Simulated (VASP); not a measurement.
YSe, 2 atoms in the cell. The typed cell holds 2 atoms: a = 4.240 Å, b = 4.175 Å, c = 4.117 Å, α = 57.22°, β = 58.91°, γ = 61.46°. 

| Quantity | Value |
| --- | --- |
| Program | VASP 6.6.1 |
| Task | single point |
| Functional | PBE |
| Potentials or basis | VASP PAW PBE potentials, release 64 (Y_sv, Se) |
| Cutoff | 520 eV |
| k mesh | 1 × 2 × 1 |
| Occupations | gaussian, width 0.1 eV |
| Spin | no spin polarisation |
| Dipole correction | no |
| Further INCAR settings | ALGO = Fast; EDIFF = 1e-06; NBANDS = 16 |

Potentials or basis: VASP PAW PBE potentials, release 64 (Y_sv, Se).

Run with:

```console
$ cat potpaw_PBE.64/Y_sv/POTCAR potpaw_PBE.64/Se/POTCAR > POTCAR
$ mpirun -np 1 vasp_std > vasp.out
```

Hardware: 1 thread of Intel(R) Xeon(R) Platinum 8175M CPU @ 2.50GHz (Skylake/Cascade Lake), with other jobs on the host.

Problem. How long does it take, and how much memory?

Solution. Wall time 20 s on 1 thread of Intel(R) Xeon(R) Platinum 8175M CPU @ 2.50GHz (Skylake/Cascade Lake) (shared host), peak memory 0.18 GiB. Counts: scf iterations 17, k points 2.
